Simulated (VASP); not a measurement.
A run of VASP 6.6.1:

File INCAR:

```
SYSTEM = Na3Hg2
ALGO = Fast ; EDIFF = 1E-6
ENCUT = 520 ; GGA = PE
ISIF = 2 ; ISMEAR = 0
LASPH = .TRUE. ; LCHARG = .TRUE.
LELF = .TRUE. ; LREAL = Auto
LVHAR = .TRUE. ; LWAVE = .FALSE.
NBANDS = 106 ; NELM = 100
PREC = Accurate ; SIGMA = 0.1
```

Contents of KPOINTS:

```
k-points
0
G
  2 2 2
  0 0 0
```

The input POSCAR:

```
Na3Hg2
1.0
    8.3784751900      0.0000000000      0.0000000000
    0.0000000000      8.3784751900      0.0000000000
    0.0000000000      0.0000000000      7.7758975000
Na Hg
12 8
Direct
    0.5000000000      0.0000000000      0.7500000000
    0.5000000000      0.0000000000      0.2500000000
    0.0000000000      0.5000000000      0.7500000000
    0.0000000000      0.5000000000      0.2500000000
    0.8606032100      0.8606032100      0.0000000000
    0.6393967900      0.3606031800      0.5000000000
    0.3606031800      0.6393967900      0.5000000000
    0.1393968200      0.1393968200      0.0000000000
    0.2948918000      0.7051082300      0.0000000000
    0.7948917700      0.7948917700      0.5000000000
    0.2051082100      0.2051082100      0.5000000000
    0.7051082300      0.2948918000      0.0000000000
    0.6266129000      0.6266129000      0.8086098400
    0.3733871000      0.3733871000      0.8086098400
    0.1266128900      0.8733871000      0.3086098400
    0.8733871000      0.1266128900      0.3086098400
    0.6266129000      0.6266129000      0.1913901600
    0.8733871000      0.1266128900      0.6913901600
    0.1266128900      0.8733871000      0.6913901600
    0.3733871000      0.3733871000      0.1913901600
```

Potentials or basis: VASP PAW PBE potentials, release 64 (Na_pv, Hg).

Launch:

```console
$ cat potpaw_PBE.64/Na_pv/POTCAR potpaw_PBE.64/Hg/POTCAR > POTCAR
$ mpirun -np 1 vasp_std > vasp.out
```

Hardware: 1 thread of Intel(R) Xeon(R) Platinum 8488C (Sapphire Rapids) (shared host).

Problem. How long does it take, and how much memory?

Solution. Wall time 6.1 min on 1 thread of Intel(R) Xeon(R) Platinum 8488C (Sapphire Rapids) (shared host), peak memory 0.64 GiB. Counts: scf iterations 15, k points 6.
